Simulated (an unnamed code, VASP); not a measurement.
# WS2 (Tungstenite) in two plane-wave programs

Aim: how closely do two programs agree when they are given the same cell, functional and k mesh? The cell is taken from a series of runs on this material, whose earlier steps may have relaxed or scaled it; both programs get it as it stands.

Calculated with the unnamed code; plane waves, with VASP 6.6.1 beside it; single point at PBE and single point at r2SCAN.

## 1. The structure

It takes space group P6_3/mmc (No. 194, hexagonal). The conventional cell has a = 3.153 Å, b = 3.153 Å, c = 12.323 Å, α = 90.00°, β = 90.00°, γ = 120.00°. Nearest to W lie 6 S at 2.40 Å. S has 3 W at 2.40 Å nearest. Farther neighbours and most contacts between anions are not listed.

As a file:

```cif
data_structure
_symmetry_space_group_name_H-M 'P6_3/mmc'
_symmetry_Int_Tables_number 194
_cell_length_a 3.1532
_cell_length_b 3.1532
_cell_length_c 12.3230
_cell_angle_alpha 90.000
_cell_angle_beta 90.000
_cell_angle_gamma 120.000
_cell_volume 106.11
loop_
_atom_site_label
_atom_site_type_symbol
_atom_site_symmetry_multiplicity
_atom_site_Wyckoff_symbol
_atom_site_fract_x
_atom_site_fract_y
_atom_site_fract_z
_atom_site_occupancy
W1 W 2 c 0.66667 0.33333 0.75000 1
S1 S 4 f 0.66667 0.33333 0.37750 1
```

## 2. VASP: single point, PBE

With cell and atoms fixed, the geometry can't cause a difference; cores, projectors, grids and the points listed under the comparison can.

Lines of VASP's logs that name or quote its potential files are left out.

The input, INCAR:

```
SYSTEM = WS2
PREC = Accurate
ENCUT = 400
EDIFF = 1E-06
NELM = 100
ISMEAR = 0
SIGMA = 0.03
LREAL = .FALSE.
ALGO = Normal
GGA = PE
NBANDS = 24
LASPH = .TRUE.
LORBIT = 11
LWAVE = .FALSE.
LCHARG = .FALSE.
KPAR = 2
ISIF = 2
```

The input, POSCAR:

```
WS2
1.0
    3.1532000000      0.0000000000      0.0000000000
   -1.5766000000      2.7307513032      0.0000000000
    0.0000000000      0.0000000000     12.3230000000
W S
2 4
Direct
    0.6666666667      0.3333333333      0.7500000000
    0.3333333333      0.6666666667      0.2500000000
    0.6666666667      0.3333333333      0.3775000000
    0.3333333333      0.6666666667      0.8775000000
    0.6666666667      0.3333333333      0.1225000000
    0.3333333333      0.6666666667      0.6225000000
```

The input, KPOINTS:

```
Automatic mesh
0
Gamma
8 8 2
0 0 0
```

PAW data sets: W and S (PBE family, release 64).

On the command line:

```bash
> mpirun -np 2 vasp_std
```

Numbers of over 12 decimals in the logs are rounded to 6 here.

Log:

```text
[banner, memory and clock lines left out]
running    2 mpi-ranks, on    1 nodes
 distrk:  each k-point on    1 cores,    2 groups
 distr:  one band on    1 cores,    1 groups

 POSCAR found type information on POSCAR W S
 POSCAR found :  2 types and       6 ions
 LDA part: xc-table for (Slater+PW92), standard interpolation
 POSCAR, INCAR and KPOINTS ok, starting setup
 FFT: planning ... GRIDC
 FFT: planning ... GRID_SOFT
 FFT: planning ... GRID
 WAVECAR not read
 entering main loop
       N       E                     dE             d eps       ncg     rms          rms(c)
DAV:   1     0.159608646858E+03    0.15961E+03   -0.14038E+04   960   0.108E+03
DAV:   2    -0.376874842345E+02   -0.19730E+03   -0.18836E+03  1344   0.253E+02
DAV:   3    -0.498870566876E+02   -0.12200E+02   -0.12113E+02  1288   0.626E+01
DAV:   4    -0.501368791397E+02   -0.24982E+00   -0.24890E+00  1288   0.981E+00
DAV:   5    -0.501438176138E+02   -0.69385E-02   -0.69325E-02  1296   0.147E+00    0.403E+01
DAV:   6    -0.477444227914E+02    0.23994E+01   -0.11009E+01  1392   0.164E+01    0.183E+01
DAV:   7    -0.474581747741E+02    0.28625E+00   -0.34596E+00  1272   0.106E+01    0.903E+00
DAV:   8    -0.473322804160E+02    0.12589E+00   -0.45589E-01  1368   0.426E+00    0.141E+00
DAV:   9    -0.473278883028E+02    0.43921E-02   -0.66917E-02  1296   0.142E+00    0.569E-01
DAV:  10    -0.473262555214E+02    0.16328E-02   -0.15666E-02  1376   0.710E-01    0.342E-01
DAV:  11    -0.473262373806E+02    0.18141E-04   -0.18055E-03  1320   0.257E-01    0.106E-01
DAV:  12    -0.473262517825E+02   -0.14402E-04   -0.40924E-04  1320   0.125E-01    0.556E-02
DAV:  13    -0.473262596319E+02   -0.78494E-05   -0.29304E-05  1280   0.315E-02    0.173E-02
DAV:  14    -0.473262591966E+02    0.43528E-06   -0.17778E-06  1008   0.758E-03
   1 F= -.47326259E+02 E0= -.47326259E+02  d E =-.271312E-12
```

From OUTCAR (step 2):

```text
ion  position               nearest neighbor table
   1  0.667  0.333  0.750-   4 2.40   6 2.40   4 2.40   6 2.40   4 2.40   6 2.40
   2  0.333  0.667  0.250-   3 2.40   5 2.40   3 2.40   5 2.40   3 2.40   5 2.40
   3  0.667  0.333  0.377-   2 2.40   2 2.40   2 2.40
   4  0.333  0.667  0.877-   1 2.40   1 2.40   1 2.40
   5  0.667  0.333  0.123-   2 2.40   2 2.40   2 2.40
   6  0.333  0.667  0.623-   1 2.40   1 2.40   1 2.40

  LATTYP: Found a hexagonal cell.
 ALAT       =     3.1532000000
 C/A-ratio  =     3.9080933655

 Subroutine GETGRP returns: Found 24 space group operations
 (whereof 12 operations were pure point group operations)

The static configuration has the point symmetry D_3d.
 The point group associated with its full space group is D_6h.

 Found     20 irreducible k-points:

   k-points           NKPTS =     20   k-points in BZ     NKDIM =     20   number of bands    NBANDS=     24

   dimension x,y,z NGX =    24 NGY =   24 NGZ =   80
   dimension x,y,z NGXF=    48 NGYF=   48 NGZF=  160

   ENCUT  =  400.0 eV  29.40 Ry    5.42 a.u.   5.14  5.14 20.10*2*pi/ulx,y,z

   NELECT =      36.0000    total number of electrons

 k-points in reciprocal lattice and weights: Automatic mesh
   0.00000000  0.00000000  0.00000000       0.008
   0.12500000 -0.00000000  0.00000000       0.047
   0.25000000 -0.00000000  0.00000000       0.047
   0.37500000 -0.00000000  0.00000000       0.047
   0.50000000 -0.00000000  0.00000000       0.023
   0.12500000  0.12500000  0.00000000       0.047
   0.25000000  0.12500000  0.00000000       0.094
   0.37500000  0.12500000  0.00000000       0.094
   0.25000000  0.25000000  0.00000000       0.047
[...]
0.25000000  0.25000000  0.50000000       0.047
   0.37500000  0.25000000  0.50000000       0.047

 average (electrostatic) potential at core
       1 -39.8907       2 -39.8907       3 -85.6957       4 -85.6957       5 -85.6957
       6 -85.6957

 E-fermi :   6.5215

 k-point     1 :       0.0000    0.0000    0.0000
  band No.  band energies     occupation
    ...
     14       4.2349      2.00000
     15       4.2349      2.00000
     16       4.9084      2.00000
     17       5.1781      2.00000
     18       6.3873      2.00000
     19       8.7278      0.00000
     20       8.7282      0.00000
     21       8.7407      0.00000
     22       8.7415      0.00000
     23       8.7759      0.00000
    ...

 k-point     2 :       0.1250   -0.0000    0.0000
  band No.  band energies     occupation
    ...
     14       3.8534      2.00000
     15       4.1931      2.00000
     16       5.0669      2.00000
     17       5.1879      2.00000
     18       5.8972      2.00000
     19       8.2778      0.00000
     20       8.5406      0.00000
     21       8.5702      0.00000
     22       8.6741      0.00000
     23       8.7370      0.00000
    ...

 k-point     3 :       0.2500   -0.0000    0.0000
  band No.  band energies     occupation
    ...
     14       3.7866      2.00000
     15       3.8543      2.00000
     16       4.5272      2.00000
     17       4.7782      2.00000
     18       4.9178      2.00000
     19       7.7610      0.00000
     20       8.2551      0.00000
     21       8.4796      0.00000
     22       8.7001      0.00000
     23       8.8334      0.00000
    ...

  Total        2.4294307      2.4294307      2.4935938      0.0000000      0.0000000      0.0000000
  in kB       36.6830109     36.6830109     37.6518369      0.0000000      0.0000000      0.0000000
  external PRESSURE =      37.0059529 kB  Pullay stress =       0.0000000 kB

  energy-cutoff  :      400.00
  volume of cell :      106.11
      direct lattice vectors                 reciprocal lattice vectors
     3.153200000  0.000000000  0.000000000     0.317138145  0.183099794  0.000000000
    -1.576600000  2.730751303  0.000000000     0.000000000  0.366199587  0.000000000
     0.000000000  0.000000000 12.323000000     0.000000000  0.000000000  0.081149071

 POSITION                                       TOTAL-FORCE (eV/Angst)
 -----------------------------------------------------------------------------------
      1.57660      0.91025      9.24225        -0.000000      0.000000      0.000000
     -0.00000      1.82050      3.08075         0.000000      0.000000      0.000000
      1.57660      0.91025      4.65193        -0.000000      0.000000      0.057972
     -0.00000      1.82050     10.81343         0.000000     -0.000000      0.057972
      1.57660      0.91025      1.50957        -0.000000      0.000000     -0.057972
     -0.00000      1.82050      7.67107         0.000000     -0.000000     -0.057972
 -----------------------------------------------------------------------------------
    total drift:                               -0.000000      0.000000     -0.000000

  FREE ENERGIE OF THE ION-ELECTRON SYSTEM (eV)
  ---------------------------------------------------
  free  energy   TOTEN  =       -47.3262591966 eV

  energy  without entropy=      -47.3262591966  energy(sigma->0) =      -47.32625920

 total charge
# of ion       s       p       d       tot
------------------------------------------
    1        0.570   0.722   4.273   5.565
    2        0.570   0.722   4.273   5.565
    3        1.361   2.363   0.000   3.724
    4        1.361   2.363   0.000   3.724
    5        1.361   2.363   0.000   3.724
    6        1.361   2.363   0.000   3.724
--------------------------------------------------
tot          6.584  10.897   8.545  26.026

[... 3 further parts left out ...]
```

This run has no spin polarisation, although W can carry a moment. The data set W keeps the semicore shell frozen, which is cheaper and a little less accurate.

## 3. The unnamed code: single point, PBE

The unnamed code runs on its default PAW (the set named soft_2) files.

The same cell, functional, mesh and smearing now go to the unnamed code, which takes its cutoff from its data sets.

The input, input.yaml:

```yaml
crystal:
  lattice:
    - [3.1532, 0.0, 0.0]
    - [-1.5766, 2.7307513032, 0.0]
    - [0.0, 0.0, 12.323]
  atoms:
    - { symbol: W, position: [0.6666666667, 0.3333333333, 0.75] }
    - { symbol: W, position: [0.3333333333, 0.6666666667, 0.25] }
    - { symbol: S, position: [0.6666666667, 0.3333333333, 0.3775] }
    - { symbol: S, position: [0.3333333333, 0.6666666667, 0.8775] }
    - { symbol: S, position: [0.6666666667, 0.3333333333, 0.1225] }
    - { symbol: S, position: [0.3333333333, 0.6666666667, 0.6225] }
hamiltonian:
  xc: pbe
  pseudopotentials: { kind: paw }
kpoints:
  mp_grid: { grid: [8, 8, 2] }
  band_path:
    path:
      - [0.0, 0.0, 0.0]
      - [0.14286, 0.0, 0.0]
      - [0.28571, 0.0, 0.0]
      - [0.5, 0.0, 0.0]
      - [0.47619, 0.04762, 0.0]
      - [0.40476, 0.19048, 0.0]
      - [0.35714, 0.28571, 0.0]
      - [0.28571, 0.28571, 0.0]
      - [0.19048, 0.19048, 0.0]
      - [0.04762, 0.04762, 0.0]
      - [0.0, 0.0, 0.0]
      - [0.0, 0.0, 0.14286]
      - [0.0, 0.0, 0.35714]
      - [0.0, 0.0, 0.5]
      - [0.14286, 0.0, 0.5]
      - [0.28571, 0.0, 0.5]
      - [0.5, 0.0, 0.5]
      - [0.47619, 0.04762, 0.5]
      - [0.40476, 0.19048, 0.5]
      - [0.35714, 0.28571, 0.5]
      - [0.33333, 0.33333, 0.5]
      - [0.19048, 0.19048, 0.5]
      - [0.09524, 0.09524, 0.5]
      - [0.5, 0.0, 0.5]
      - [0.5, 0.0, 0.35714]
      - [0.5, 0.0, 0.14286]
      - [0.5, 0.0, 0.0]
      - [0.33333, 0.33333, 0.14286]
      - [0.33333, 0.33333, 0.28571]
      - [0.33333, 0.33333, 0.5]
    npoints: 1
scf:
  occupations: { method: gaussian, width: 0.03 }
  n_extra_bands: 9
output:
  forces: true
  stress: true
  eigenvalues: true
  write_density: true
  write_potential: true
  elf: true
  volumetric_format: npy
```

On the command line:

```bash
> dft run input.yaml --threads 4 --pin off --max-ram 9216MiB --backend cpu --events-out ev --progress --plain --runs-dir out
```

Log:

```text
scf.n_extra_bands = 9 over 26 filled bands (N_el = 52.0): the run solves 35 bands
Engine: dft, x86_64-unknown-linux-gnu
Pseudopotentials: kind: paw
Pseudopotential: W, paw, valence charge 14, recommended cutoff 420 eV (normal), W.paw
Pseudopotential: S, paw, valence charge 6, recommended cutoff 420 eV (normal), S.paw
Functional definition: PBE
  parameter kappa = 0.804
  parameter beta = 0.066725
  exchange = pbe_x(kappa = kappa, mu = beta*pi^2/3)
  correlation = pbe_c(beta = beta)
Crystal: 6 atoms, lattice volume = 106.108 Å³
Basis set: ecut = 420 eV, 2057 PW (Γ), exchange–correlation on 48×48×180 points (8 copies of the dense FFT grid, shifted against one another)
Bands: 35, of which v1, the nominal top of the filled ones, is band 26 counted from 1 (25 counted from 0)
Symmetry: 24 space group operations
Space group: P63/mmc (ITA 194), of the structure as read, at distance tolerance 4.7e-5 Å
k-points: 20 of 128
Non-local potential: W, projectors of the file, l = 0: 3, l = 1: 2, l = 2: 2, l = 3: 1
Non-local potential: S, projectors of the file, l = 0: 2, l = 1: 2, l = 2: 2
PAW form: soft (Blöchl's): semilocal exchange-correlation on the pseudo side does not see the compensation charge
PAW one-centre angular grid: W, 590 points (default); XC on 64 Gauss nodes
PAW one-centre angular grid: S, 110 points (default); XC on 64 Gauss nodes
Initial density: superposition of atomic densities (neutral atoms: chi_scale 0, normalization atom), corrected by the library's trained network
Initial wavefunctions: pseudopotential atomic-orbital guess
Functional: x = pbe(κ = 0.804, μ = 0.219515), c = pbe(β = 0.066725)
SCF iter   1: F=—  HF=-24382.733604 eV  |F-HF|=—  |Δ(HF+E_count)|=         —  Δρ=5.18e-3  dr2=1.26e-2  ethr=1.77e-3  ⟨swp⟩=6.7  Hψ=3335  notcnv=0
preconditioner: auto → Resta (q_TF=auto, 2.423 Å⁻¹)  ε∞=6.5  [insulator: Δε(μ)=1.124 eV  Ē_g=9.199 eV  σ=0.030 eV  W_gap=1.00  n_scr=26 (ndim 8)  ℏωp=21.6 eV  f_vac=0.016  D(μ)=0.00/eV (n_scr^D=0)  ε∞_Penn≈6.5]
SCF iter   2: F=—  HF=-24382.738529 eV  |F-HF|=—  |Δ(HF+E_count)|=   4.92e-3  Δρ=2.81e-3  dr2=2.26e-3  ethr=2.42e-5  ⟨swp⟩=2.0  Hψ=1228  notcnv=0  defer=32
SCF iter   3: F=—  HF=-24382.742630 eV  |F-HF|=—  |Δ(HF+E_count)|=   4.10e-3  Δρ=9.64e-4  dr2=3.65e-4  ethr=4.34e-6  ⟨swp⟩=2.0  Hψ=971  notcnv=0  defer=32
SCF iter   4: F=—  HF=-24382.743146 eV  |F-HF|=—  |Δ(HF+E_count)|=   5.17e-4  Δρ=7.92e-5  dr2=1.33e-5  ethr=7.01e-7  ⟨swp⟩=2.0  Hψ=990  notcnv=0  defer=32
SCF iter   5: F=—  HF=-24382.743294 eV  |F-HF|=—  |Δ(HF+E_count)|=   1.48e-4  Δρ=2.47e-5  dr2=7.92e-7  ethr=2.55e-8  ⟨swp⟩=2.0  Hψ=945  notcnv=0  defer=32
SCF iter   6: F=-24382.743294 eV  HF=-24382.743294 eV  |F-HF|=1.64e-8  |Δ(HF+E_count)|=   2.63e-7  Δρ=8.11e-6  dr2=9.51e-8  ethr=1.92e-10  ⟨swp⟩=14.3  Hψ=5139  notcnv=0
SCF 1 converged in 6 iterations: F = -24382.743294 eV  dr2 = 9.51e-8
  greatest PAW one-centre occupation: 1.000 electrons in one spin orbital (limit 2), on the W atom at site 1 (counted from 0), in its partial waves of l = 0
NSCF: frozen V_eff on 30 k-points
SCF converged after 6 iterations
Free energy (F): -24382.743294 eV
Harris-Foulkes:  -24382.743294 eV  (|F-HF|=1.64e-8)
Internal energy: -24382.743294 eV  (E = F + TS)
E sigma→0 (E₀):  -24382.743294 eV
Fermi energy:    12.336480 eV
--- Per-component energies (eV) ---
  E_band       = -370.212564
  E_kinetic    = 1334.908059
  E_local      = -3493.845520  (includes V_loc(G=0)·N_el)
  E_nonlocal   = 114.809447
  E_hartree    = 1387.810632
  E_xc         = -925.295588
  E_vxc        = -831.407029  (∫ρ·V_xc dr)
  E_paw        = -19526.365257  (= ΣΔE_a)
  E_vpaw       = -270.293416  (= ΣTr[D̂ρ^β])
  E_aug_tail   = -0.000124  (compensation charges beyond the density's cutoff)
  E_ewald      = -3274.764942
  E_smearing   = -0.000000  (= −TS)
  E_closure    = 0.000000  (closes the sum)
  Σ components = -24382.743294   (vs F -24382.743294, Δ=0.00e0)
--- Forces (eV/Å), atoms counted from 1 ---
  atom   1  W      0.00000000     0.00000000     0.00000000
  atom   2  W     -0.00000000    -0.00000000    -0.00000000
  atom   3  S     -0.00000000     0.00000000     0.11228160
  atom   4  S     -0.00000000    -0.00000000     0.11228160
  atom   5  S      0.00000000     0.00000000    -0.11228160
  atom   6  S     -0.00000000    -0.00000000    -0.11228160
  max |Σ_I F_I| component: 2.78e-17 eV/Å
--- Stress (GPa, compression-positive) ---
        4.379659       0.000000      -0.000000
        0.000000       4.379659       0.000000
       -0.000000       0.000000       4.349896
  P = ⅓ Tr σ = 4.3697 GPa (43.697 kbar)
--- Band table (eV; the first three rows and the last of 20) ---
  k-point 0: bands = [... 22 lower, 9.5826, 10.2601, 10.5466, 11.7728, 14.0829, 14.0829, 14.0935, 14.0935, ... 5 higher]
  k-point 1: bands = [... 22 lower, 9.5558, 9.5558, 11.4547, 11.4547, 14.0756, 14.0756, 14.0756, 14.0756, ... 5 higher]
  k-point 2: bands = [... 22 lower, 9.5452, 10.4270, 10.5573, 11.2765, 13.6350, 13.9004, 13.9272, 14.0364, ... 5 higher]
  k-point 19: bands = [... 22 lower, 8.7688, 8.7688, 10.9432, 10.9432, 13.3400, 13.3400, 14.4512, 14.4512, ... 5 higher]
```

It took 3.9 s on 4 threads of Intel Xeon Platinum 8488C (Sapphire Rapids), shared host; peak memory 0.47 GiB.

In the SCF lines HF is the Harris–Foulkes energy and dr2 the Hartree energy of the density residual, in eV; the loop may stop once dr2 is under the threshold and the program's other checks hold. Hψ counts applications of the Hamiltonian.

## 4. Side by side

Known differences besides the PAW data sets themselves: the data sets hold 52 valence electrons in the unnamed code (default PAW (the set named soft_2) files) and 36 in VASP; the cutoff is 420 eV in the unnamed code and 400 eV in VASP. Total energies have different zeros and are not compared.

Both answers:

```csv
quantity,unnamed code,VASP,difference
pressure (GPa),4.37,3.70,+0.67
gap on the k mesh (eV),1.129,1.152,-0.022
```

Forces (eV/Å; atoms numbered as in POSCAR):

```csv
atom,"unnamed code x, y, z","VASP x, y, z"
W1,"0.000, 0.000, 0.000","0.000, 0.000, 0.000"
W2,"0.000, 0.000, 0.000","0.000, 0.000, 0.000"
S3,"0.000, 0.000, 0.112","0.000, 0.000, 0.058"
S4,"0.000, 0.000, 0.112","0.000, 0.000, 0.058"
S5,"0.000, 0.000, -0.112","0.000, 0.000, -0.058"
S6,"0.000, 0.000, -0.112","0.000, 0.000, -0.058"
```

The forces differ by 26 meV/Å r.m.s., which is 93.7 % of the r.m.s. force of 0.03 eV/Å (both taken over all components).

## 5. Further runs

The difference is large enough to ask for its cause, so further runs change the set-up of one program at a time, as the table lists.

```csv
run,r.m.s. force difference (meV/Å)
as above,26
VASP with the data sets W_sv_GW and S_GW and a cutoff of 520 eV,5.2
VASP with the data sets W and S_h and a cutoff of 650 eV,16
```

(Part 1 of 2 ends here.)

[Lines on the potential files, build, host, timing and source positions are cut from VASP's logs without a mark.]

[Logs are printed without paths, hosts, clocks, repeated set-up lines and the standing remarks that a program may print on its own settings, such as how far it seeks lower states.]

[Hosts, paths, dates, database ids (printed as entryN), source tags and the programs' standing remarks are cut or masked in the printed files.]
